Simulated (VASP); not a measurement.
# LiPb (R-3m) in VASP: further runs

Runs on LiPb. Level: PBEsol. Tasks: single point.

Everything below comes from runs of VASP 6.6.1. Logs are shortened: lines on timing, memory, paths and dates and some standing lists are left out, and cuts for length are marked.

## (1) The crystal as given

The structure is trigonal, space group R-3m (No. 166). Conventional cell: a = 4.987 Å, b = 4.987 Å, c = 6.188 Å, α = 90.00°, β = 90.00°, γ = 120.00°. Li (site symmetry -3m) has 8 Pb at 3.06 to 3.09 Å as nearest neighbours. Around Pb (site symmetry -3m) lie 8 Li at 3.06 to 3.09 Å.

## (2) Single point, PBEsol

Contents of INCAR:

```
  ALGO = Normal
  EDIFF = 1E-7
  ENCUT = 520
  GGA = PS
  ISIF = 2
  ISMEAR = -1
  LASPH = True
  LCHARG = False
  LREAL = False
  LWAVE = False
  NBANDS = 16
  NELM = 100
  PREC = Accurate
  SIGMA = 0.05
```

Contents of KPOINTS:

```
k-points
0
Gamma
  6 6 6
```

Contents of POSCAR:

```
LiPb
1.0
    2.4935000000      1.4396200000      2.0626700000
   -2.4935000000      1.4396200000      2.0626700000
    0.0000000000     -2.8792500000      2.0626700000
Li Pb
1 1
Direct
    0.5000000000      0.5000000000      0.5000000000
    0.0000000000      0.0000000000      0.0000000000
```

Potentials or basis: VASP PAW PBE potentials, release 64 (Li_sv, Pb_d).

Command:

```bash
> cat potpaw_PBE.64/Li_sv/POTCAR potpaw_PBE.64/Pb_d/POTCAR > POTCAR
> mpirun -np 1 vasp_std > vasp.out
```

OUTCAR:

```text
EDIFF = 1E-7
   ENCUT = 520
   GGA = PS
   ISIF = 2
   ISMEAR = -1
   LASPH = True
   LREAL = False
   NELM = 100
   PREC = Accurate

 ion  position               nearest neighbor table
   1  0.500  0.500  0.500-   2 3.06   2 3.06   2 3.06   2 3.06   2 3.06   2 3.06   2 3.09   2 3.09

   2  0.000  0.000  0.000-   1 3.06   1 3.06   1 3.06   1 3.06   1 3.06   1 3.06   1 3.09   1 3.09

  LATTYP: Found a trigonal (rhomboedric) cell.
 ALAT       =     3.5418435204
 COS(alpha) =     0.0087344784

  Lattice vectors:

 A1 = (   2.4935000000,   1.4396200000,   2.0626700000)
 A2 = (  -2.4935000000,   1.4396200000,   2.0626700000)
 A3 = (   0.0000000000,  -2.8792500000,   2.0626700000)

Analysis of symmetry for initial positions (statically):
=====================================================================
 Subroutine PRICEL returns:
 Original cell was already a primitive cell.

 Routine SETGRP: Setting up the symmetry group for a
 trigonal (rhombohedral) supercell.

 Subroutine GETGRP returns: Found 12 space group operations
 (whereof 12 operations were pure point group operations)
 out of a pool of 12 trial point group operations.

The static configuration has the point symmetry D_3d.

Analysis of symmetry for dynamics (positions and initial velocities):
=====================================================================
 Subroutine PRICEL returns:
 Original cell was already a primitive cell.

 Routine SETGRP: Setting up the symmetry group for a
 trigonal (rhombohedral) supercell.

 Subroutine GETGRP returns: Found 12 space group operations
 (whereof 12 operations were pure point group operations)
 out of a pool of 12 trial point group operations.

The dynamic configuration has the point symmetry D_3d.

 Subroutine INISYM returns: Found 12 space group operations
 (whereof 12 operations are pure point group operations),
 and found     1 'primitive' translations

----------------------------------------------------------------------------------------

                                     Primitive cell

  volume of cell :      44.4262

  direct lattice vectors                    reciprocal lattice vectors
     2.493500000  1.439620000  2.062670000     0.200521356  0.115771023  0.161603029
    -2.493500000  1.439620000  2.062670000    -0.200521356  0.115771023  0.161603029
     0.000000000 -2.879250000  2.062670000     0.000000000 -0.231542047  0.161602467

  length of vectors
     3.541843520  3.541843520  3.541848118     0.282360200  0.282360200  0.282359836

  position of ions in fractional coordinates (direct lattice)
     0.500000000  0.500000000  0.500000000
     0.000000000  0.000000000  0.000000000

  ion indices of the primitive-cell ions
   primitive index   ion index
                 1           1
                 2           2

----------------------------------------------------------------------------------------

 KPOINTS: k-points

Automatic generation of k-mesh.
 Grid dimensions read from file:
 generate k-points for:    6    6    6

 Generating k-lattice:

  Cartesian coordinates                     Fractional coordinates (reciprocal lattice)
     0.033420226  0.019295171  0.026933838     0.166666667  0.000000000 -0.000000000
    -0.033420226  0.019295171  0.026933838     0.000000000  0.166666667 -0.000000000
     0.000000000 -0.038590341  0.026933745    -0.000000000 -0.000000000  0.166666667

  Length of vectors
     0.047060033  0.047060033  0.047059973

  Shift w.r.t. Gamma in fractional coordinates (k-lattice)
     0.000000000  0.000000000  0.000000000

 Subroutine IBZKPT returns following result:
 ===========================================

 Found     32 irreducible k-points:

 Following reciprocal coordinates:
            Coordinates               Weight
  0.000000  0.000000  0.000000      1.000000
  0.166667  0.000000 -0.000000      6.000000
  0.333333  0.000000 -0.000000      6.000000
  0.500000  0.000000  0.000000      3.000000
  0.166667  0.166667 -0.000000      6.000000
  0.333333  0.166667 -0.000000     12.000000
[... 16 lines left out ...]
  0.500000  0.500000  0.166667      6.000000
 -0.333333  0.500000  0.166667     12.000000
 [... further k-points ...]
   k-points           NKPTS =     32   k-points in BZ     NKDIM =     32   number of bands    NBANDS=     16
   number of dos      NEDOS =    301   number of ions     NIONS =      2
   total plane-waves  NPLWV =  21952
   dimension x,y,z NGX =    28 NGY =   28 NGZ =   28
   dimension x,y,z NGXF=    56 NGYF=   56 NGZF=   56
   ions per type =               1   1
   NGX,Y,Z   is equivalent  to a cutoff of  13.14, 13.14, 13.14 a.u.
   NGXF,Y,Z  is equivalent  to a cutoff of  26.29, 26.29, 26.29 a.u.
 SYSTEM =  unknown system
   PREC   = accura    normal or accurate (medium, high low for compatibility)
   ISTART =      0    job   : 0-new  1-cont  2-samecut
   ICHARG =      2    charge: 1-file 2-atom 10-const
   ISPIN  =      1    spin polarized calculation?
   LNONCOLLINEAR =      F non collinear calculations
   LSORBIT =      F    spin-orbit coupling
   LASPH  =      T    aspherical Exc in radial PAW
   ENCUT  =  520.0 eV  38.22 Ry    6.18 a.u.   6.59  6.59  6.59*2*pi/ulx,y,z
   NELM   =    100;   NELMIN=  2; NELMDL= -5     # of ELM steps
   EDIFF  = 0.1E-06   stopping-criterion for ELM
   LREAL  =      F    real-space projection
   EDIFFG = 0.1E-05   stopping-criterion for IOM
   NSW    =      0    number of steps for IOM
   IBRION =     -1    ionic relax: 0-MD 1-quasi-New 2-CG
   NFREE  =      0    steps in history (QN), initial steepest desc. (CG)
   ISIF   =      2    stress and relaxation
   ISYM   =      2    0-nonsym 1-usesym 2-fastsym
   POTIM  = 0.5000    time-step for ionic-motion
   TEBEG  =    0.0;   TEEND  =   0.0 temperature during run
   PSTRESS=    0.0 pullay stress
   NELECT =      17.0000    total number of electrons
   NUPDOWN=      -1.0000    fix difference up-down
   EMIN   =  10.00;   EMAX   =-10.00  energy-range for DOS
   EFERMI =   0.00;   METHOD = LEGACY
   ISMEAR =    -1;   SIGMA  =   0.05  broadening in eV -4-tet -1-fermi 0-gaus
   EFERMI_NEDOS =   21; number of points for ismear=-14 and -15
   IALGO  =     38    algorithm
   IMIX   =      4    mixing-type and parameters
     AMIX     =   0.40;   BMIX     =  1.00
     AMIX_MAG =   1.60;   BMIX_MAG =  1.00
  volume/ion in A,a.u.               =      22.21       149.90
  Fermi-wavevector in a.u.,A,eV,Ry     =   1.188533  2.246002 19.219748  1.412612
  Thomas-Fermi vector in A             =   2.324661
   LORBIT       =      0    0 simple, 1 ext, 2 COOP (PROOUT), +10 PAW based schemes
   GGA     = PS    functional components
   LHFCALC =     F    Hartree Fock is set to
   AEXX    =    0.0000 exact exchange contribution
   IVDW    =     0    specifies the selected vdW correction
   LEPSILON=     F    determine dielectric tensor
   LRPA    =     F    only Hartree local field effects (RPA)
 non-spin polarized calculation
  energy-cutoff  :      520.00
  volume of cell :       44.43
 maximum number of plane-waves:      1214
 NGX is ok and might be reduce to    28
   NGX = 13   NGY = 13   NGZ = 13

 number of electron      17.0000014 magnetization

 Free energy of the ion-electron system (eV)
  ---------------------------------------------------
  ext. energy  EPLUGINS =         0.00000000
  ---------------------------------------------------
  free energy    TOTEN  =        -6.58383421 eV

  energy without entropy =       -6.57525942  energy(sigma->0) =       -6.57954681

 E-fermi :   5.6203     XC(G=0):  -9.5548

 val. band max:        5.6065301447   @ k =   0.1667   0.1667  -0.0000
 cond. band min:       5.6211222070   @ k =  -0.3333   0.5000   0.3333
 fundamental gap:      0.0145920624
 Fermi energy:         5.6203435797

 k-point     1 :       0.0000    0.0000    0.0000
  band No.  band energies     occupation
      1     -40.6385      2.00000
      2     -11.4157      2.00000
      3     -11.4157      2.00000
      4     -11.1741      2.00000
      5     -11.1741      2.00000
      6     -11.1697      2.00000
[... 8 lines left out ...]
     15      18.1652      0.00000
     16      18.1652      0.00000

 k-point     2 :       0.1667    0.0000   -0.0000
  band No.  band energies     occupation
      1     -40.6382      2.00000
      2     -11.4121      2.00000
      3     -11.3612      2.00000
      4     -11.1936      2.00000
      5     -11.1907      2.00000
      6     -11.1707      2.00000
[... 8 lines left out ...]
     15      16.6435      0.00000
     16      17.2053      0.00000

 k-point     3 :       0.3333    0.0000   -0.0000
  band No.  band energies     occupation
      1     -40.6375      2.00000
      2     -11.4049      2.00000
      3     -11.2534      2.00000
      4     -11.2322      2.00000
      5     -11.2287      2.00000
      6     -11.1675      2.00000
[... 8 lines left out ...]
     15      15.5011      0.00000
     16      16.1363      0.00000

 k-point     4 :       0.5000    0.0000    0.0000
  band No.  band energies     occupation
      1     -40.6372      2.00000
      2     -11.4012      2.00000
      3     -11.2513      2.00000
      4     -11.2481      2.00000
      5     -11.1998      2.00000
      6     -11.1658      2.00000
[... 8 lines left out ...]
     15      14.7544      0.00000
     16      14.9502      0.00000
[... 324 lines left out ...]
 k-point    22 :      -0.1667    0.3333    0.1667
  band No.  band energies     occupation
      1     -40.6369      2.00000
      2     -11.3207      2.00000
      3     -11.2540      2.00000
      4     -11.2502      2.00000
      5     -11.2147      2.00000
      6     -11.2046      2.00000
[... 8 lines left out ...]
     15      16.1388      0.00000
     16      18.9616      0.00000

 k-point    23 :       0.5000    0.5000    0.1667
  band No.  band energies     occupation
      1     -40.6357      2.00000
      2     -11.3476      2.00000
      3     -11.2657      2.00000
      4     -11.2642      2.00000
      5     -11.2353      2.00000
      6     -11.0474      2.00000
[... 8 lines left out ...]
     15      19.6102      0.00000
     16      20.1202      0.00000

 k-point    24 :      -0.3333    0.5000    0.1667
  band No.  band energies     occupation
      1     -40.6360      2.00000
      2     -11.3228      2.00000
      3     -11.2675      2.00000
      4     -11.2534      2.00000
      5     -11.2440      2.00000
      6     -11.0937      2.00000
[... 8 lines left out ...]
     15      18.4208      0.00000
     16      19.5652      0.00000

 [... further k-points ...]

------------------------ aborting loop because EDIFF is reached ----------------------------------------

  FORCE on cell =-STRESS in cart. coord.  units (eV):
  Direction    XX          YY          ZZ          XY          YZ          ZX
  --------------------------------------------------------------------------------------
  -------------------------------------------------------------------------------------
  Total       -0.2928524     -0.2928526     -0.4239332      0.0000000      0.0000007      0.0000000
  in kB      -10.5613664    -10.5613728    -15.2886361      0.0000000      0.0000247      0.0000000
  external PRESSURE =     -12.1371251 kB  Pullay stress =       0.0000000 kB

 VOLUME and BASIS-vectors are now :
 -----------------------------------------------------------------------------
  energy-cutoff  :      520.00
  volume of cell :       44.43
      direct lattice vectors                 reciprocal lattice vectors
     2.493500000  1.439620000  2.062670000     0.200521356  0.115771023  0.161603029
    -2.493500000  1.439620000  2.062670000    -0.200521356  0.115771023  0.161603029
     0.000000000 -2.879250000  2.062670000     0.000000000 -0.231542047  0.161602467

 POSITION                                       TOTAL-FORCE (eV/Angst)
 -----------------------------------------------------------------------------------
      0.00000     -0.00001      3.09400         0.000000      0.000000      0.000000
      0.00000      0.00000      0.00000        -0.000000     -0.000000     -0.000000
 -----------------------------------------------------------------------------------
    total drift:                               -0.000000     -0.000000      0.000000

  FREE ENERGIE OF THE ION-ELECTRON SYSTEM (eV)
  ---------------------------------------------------
  free  energy   TOTEN  =        -6.5838342060 eV

  energy  without entropy=       -6.5752594183  energy(sigma->0) =       -6.57954681
```

It took 11 s on 1 thread of Intel Xeon Platinum 8488C (Sapphire Rapids), shared host; peak memory 0.16 GiB.

Results:

```
Free energy            : -6.5838 eV
Band gap on the k mesh : none (metal or under the smearing width)
```

Caveat: the cutoff is under 1.25 times the usual one of these potentials, so pressure, stress and relaxed cells hold a basis-set (Pulay) error; the PAW data sets were made with another functional, which shifts forces and pressure a little.

## (3) Single point, PBEsol

Contents of INCAR:

```
  PREC = Accurate
  ENCUT = 520
  EDIFF = 1E-6
  ISMEAR = -1
  SIGMA = 0.05
  LREAL = False
  LASPH = True
  NELM = 60
  ALGO = Normal
  ISIF = 2
  LWAVE = False
  LCHARG = False
  GGA = PS
  NBANDS = 16
```

Contents of KPOINTS:

```
Automatic mesh
0
Gamma
  8 8 8
```

POSCAR is that of step 2.

Potentials or basis: VASP PAW PBE potentials, release 64 (Li_sv, Pb_d).

Command:

```bash
> cat potpaw_PBE.64/Li_sv/POTCAR potpaw_PBE.64/Pb_d/POTCAR > POTCAR
> mpirun -np 1 vasp_std > vasp.out
```

OUTCAR:

```text
PREC = Accurate
   ENCUT = 520
   EDIFF = 1E-6
   ISMEAR = -1
   LREAL = False
   LASPH = True
   NELM = 60
   ISIF = 2
   GGA = PS

 ion  position               nearest neighbor table
   1  0.500  0.500  0.500-   2 3.06   2 3.06   2 3.06   2 3.06   2 3.06   2 3.06   2 3.09   2 3.09

   2  0.000  0.000  0.000-   1 3.06   1 3.06   1 3.06   1 3.06   1 3.06   1 3.06   1 3.09   1 3.09

  LATTYP: Found a trigonal (rhomboedric) cell.
 ALAT       =     3.5418435204
 COS(alpha) =     0.0087344784

  Lattice vectors:

 A1 = (   2.4935000000,   1.4396200000,   2.0626700000)
 A2 = (  -2.4935000000,   1.4396200000,   2.0626700000)
 A3 = (   0.0000000000,  -2.8792500000,   2.0626700000)

Analysis of symmetry for initial positions (statically):
=====================================================================
 Subroutine PRICEL returns:
 Original cell was already a primitive cell.

 Routine SETGRP: Setting up the symmetry group for a
 trigonal (rhombohedral) supercell.

[... 163 lines left out ...]
  free energy    TOTEN  =        -6.53289231 eV

  energy without entropy =       -6.52283430  energy(sigma->0) =       -6.52786331

 E-fermi :   5.3089     XC(G=0):  -9.5565

 val. band max:        5.3072449667   @ k =   0.5000   0.3750   0.3750
 cond. band min:       5.3254068473   @ k =   0.3750   0.2500   0.1250
 fundamental gap:      0.0181618805
 Fermi energy:         5.3088526057

 k-point     1 :       0.0000    0.0000    0.0000
  band No.  band energies     occupation
      1     -40.5962      2.00000
      2     -11.4287      2.00000
      3     -11.4287      2.00000
      4     -11.1857      2.00000
      5     -11.1857      2.00000
      6     -11.1829      2.00000
[... 433 lines left out ...]
      3     -11.2646      2.00000
      4     -11.2629      2.00000
      5     -11.2197      2.00000
      6     -11.2013      2.00000
[... 8 lines left out ...]
     15      15.6741      0.00000
     16      17.9321      0.00000

 [... further k-points ...]

------------------------ aborting loop because EDIFF is reached ----------------------------------------

  FORCE on cell =-STRESS in cart. coord.  units (eV):
  Direction    XX          YY          ZZ          XY          YZ          ZX
  --------------------------------------------------------------------------------------
  -------------------------------------------------------------------------------------
  Total       -0.2214645     -0.2214647     -0.2954959     -0.0000000      0.0000005     -0.0000000
  in kB       -7.9868497     -7.9868545    -10.6567028     -0.0000000      0.0000172     -0.0000000
  external PRESSURE =      -8.8768023 kB  Pullay stress =       0.0000000 kB

 VOLUME and BASIS-vectors are now :
 -----------------------------------------------------------------------------
  energy-cutoff  :      520.00
  volume of cell :       44.43
      direct lattice vectors                 reciprocal lattice vectors
     2.493500000  1.439620000  2.062670000     0.200521356  0.115771023  0.161603029
    -2.493500000  1.439620000  2.062670000    -0.200521356  0.115771023  0.161603029
     0.000000000 -2.879250000  2.062670000     0.000000000 -0.231542047  0.161602467

 POSITION                                       TOTAL-FORCE (eV/Angst)
 -----------------------------------------------------------------------------------
      0.00000     -0.00001      3.09400        -0.000000     -0.000000      0.000000
      0.00000      0.00000      0.00000         0.000000      0.000000     -0.000000
 -----------------------------------------------------------------------------------
    total drift:                               -0.000000     -0.000000      0.000000

  FREE ENERGIE OF THE ION-ELECTRON SYSTEM (eV)
  ---------------------------------------------------
  free  energy   TOTEN  =        -6.5328923139 eV

  energy  without entropy=       -6.5228342987  energy(sigma->0) =       -6.52786331
```

OSZICAR:

```text
N       E                     dE             d eps       ncg     rms          rms(c)
DAV:   1     0.134798870232E+03    0.13480E+03   -0.77699E+03  2088   0.115E+03
DAV:   2     0.263857382456E+01   -0.13216E+03   -0.12633E+03  2256   0.311E+02
DAV:   3    -0.636893661186E+01   -0.90075E+01   -0.88985E+01  3912   0.735E+01
DAV:   4    -0.658493637155E+01   -0.21600E+00   -0.21335E+00  2496   0.876E+00
DAV:   5    -0.659359195812E+01   -0.86556E-02   -0.86450E-02  3352   0.178E+00    0.123E+00
DAV:   6    -0.654488663813E+01    0.48705E-01   -0.62049E-02  2712   0.381E+00    0.586E-01
DAV:   7    -0.653384661264E+01    0.11040E-01   -0.21795E-02  2936   0.197E+00    0.168E-01
DAV:   8    -0.653288531111E+01    0.96130E-03   -0.16151E-03  3104   0.519E-01    0.185E-02
DAV:   9    -0.653289356734E+01   -0.82562E-05   -0.14317E-04  2888   0.106E-01    0.148E-02
DAV:  10    -0.653289163489E+01    0.19324E-05   -0.46973E-06  3016   0.211E-02    0.558E-03
DAV:  11    -0.653289231394E+01   -0.67905E-06   -0.68353E-07  2160   0.101E-02
   1 F= -.65328923E+01 E0= -.65278633E+01  d E =-.100580E-01
```

stdout:

```text
POSCAR found type information on POSCAR LiPb
 POSCAR found :  2 types and       2 ions
 scaLAPACK will be used
 -----------------------------------------------------------------------------
|                                                                             |
|                                                                             |
|     You enforced a specific xc type in the INCAR file but a different       |
|     I HOPE YOU KNOW WHAT YOU ARE DOING!                                     |
|                                                                             |
 -----------------------------------------------------------------------------

 LDA part: xc-table for (Slater+PW92), standard interpolation
 POSCAR, INCAR and KPOINTS ok, starting setup
 FFT: planning ... GRIDC
 FFT: planning ... GRID_SOFT
 FFT: planning ... GRID
 WAVECAR not read
 entering main loop
```

It took 17 s on 1 thread of Intel Xeon Platinum 8488C (Sapphire Rapids), shared host; peak memory 0.18 GiB.

Results:

```yaml
Free_energy: -6.5329 eV
Band_gap_on_the_k_mesh: none (metal or under the smearing width)
```

Caveat: the cutoff is under 1.25 times the usual one of these potentials, so pressure, stress and relaxed cells hold a basis-set (Pulay) error; the PAW data sets were made with another functional, which shifts forces and pressure a little. Spin-orbit coupling is left out, which matters for the levels of Pb.
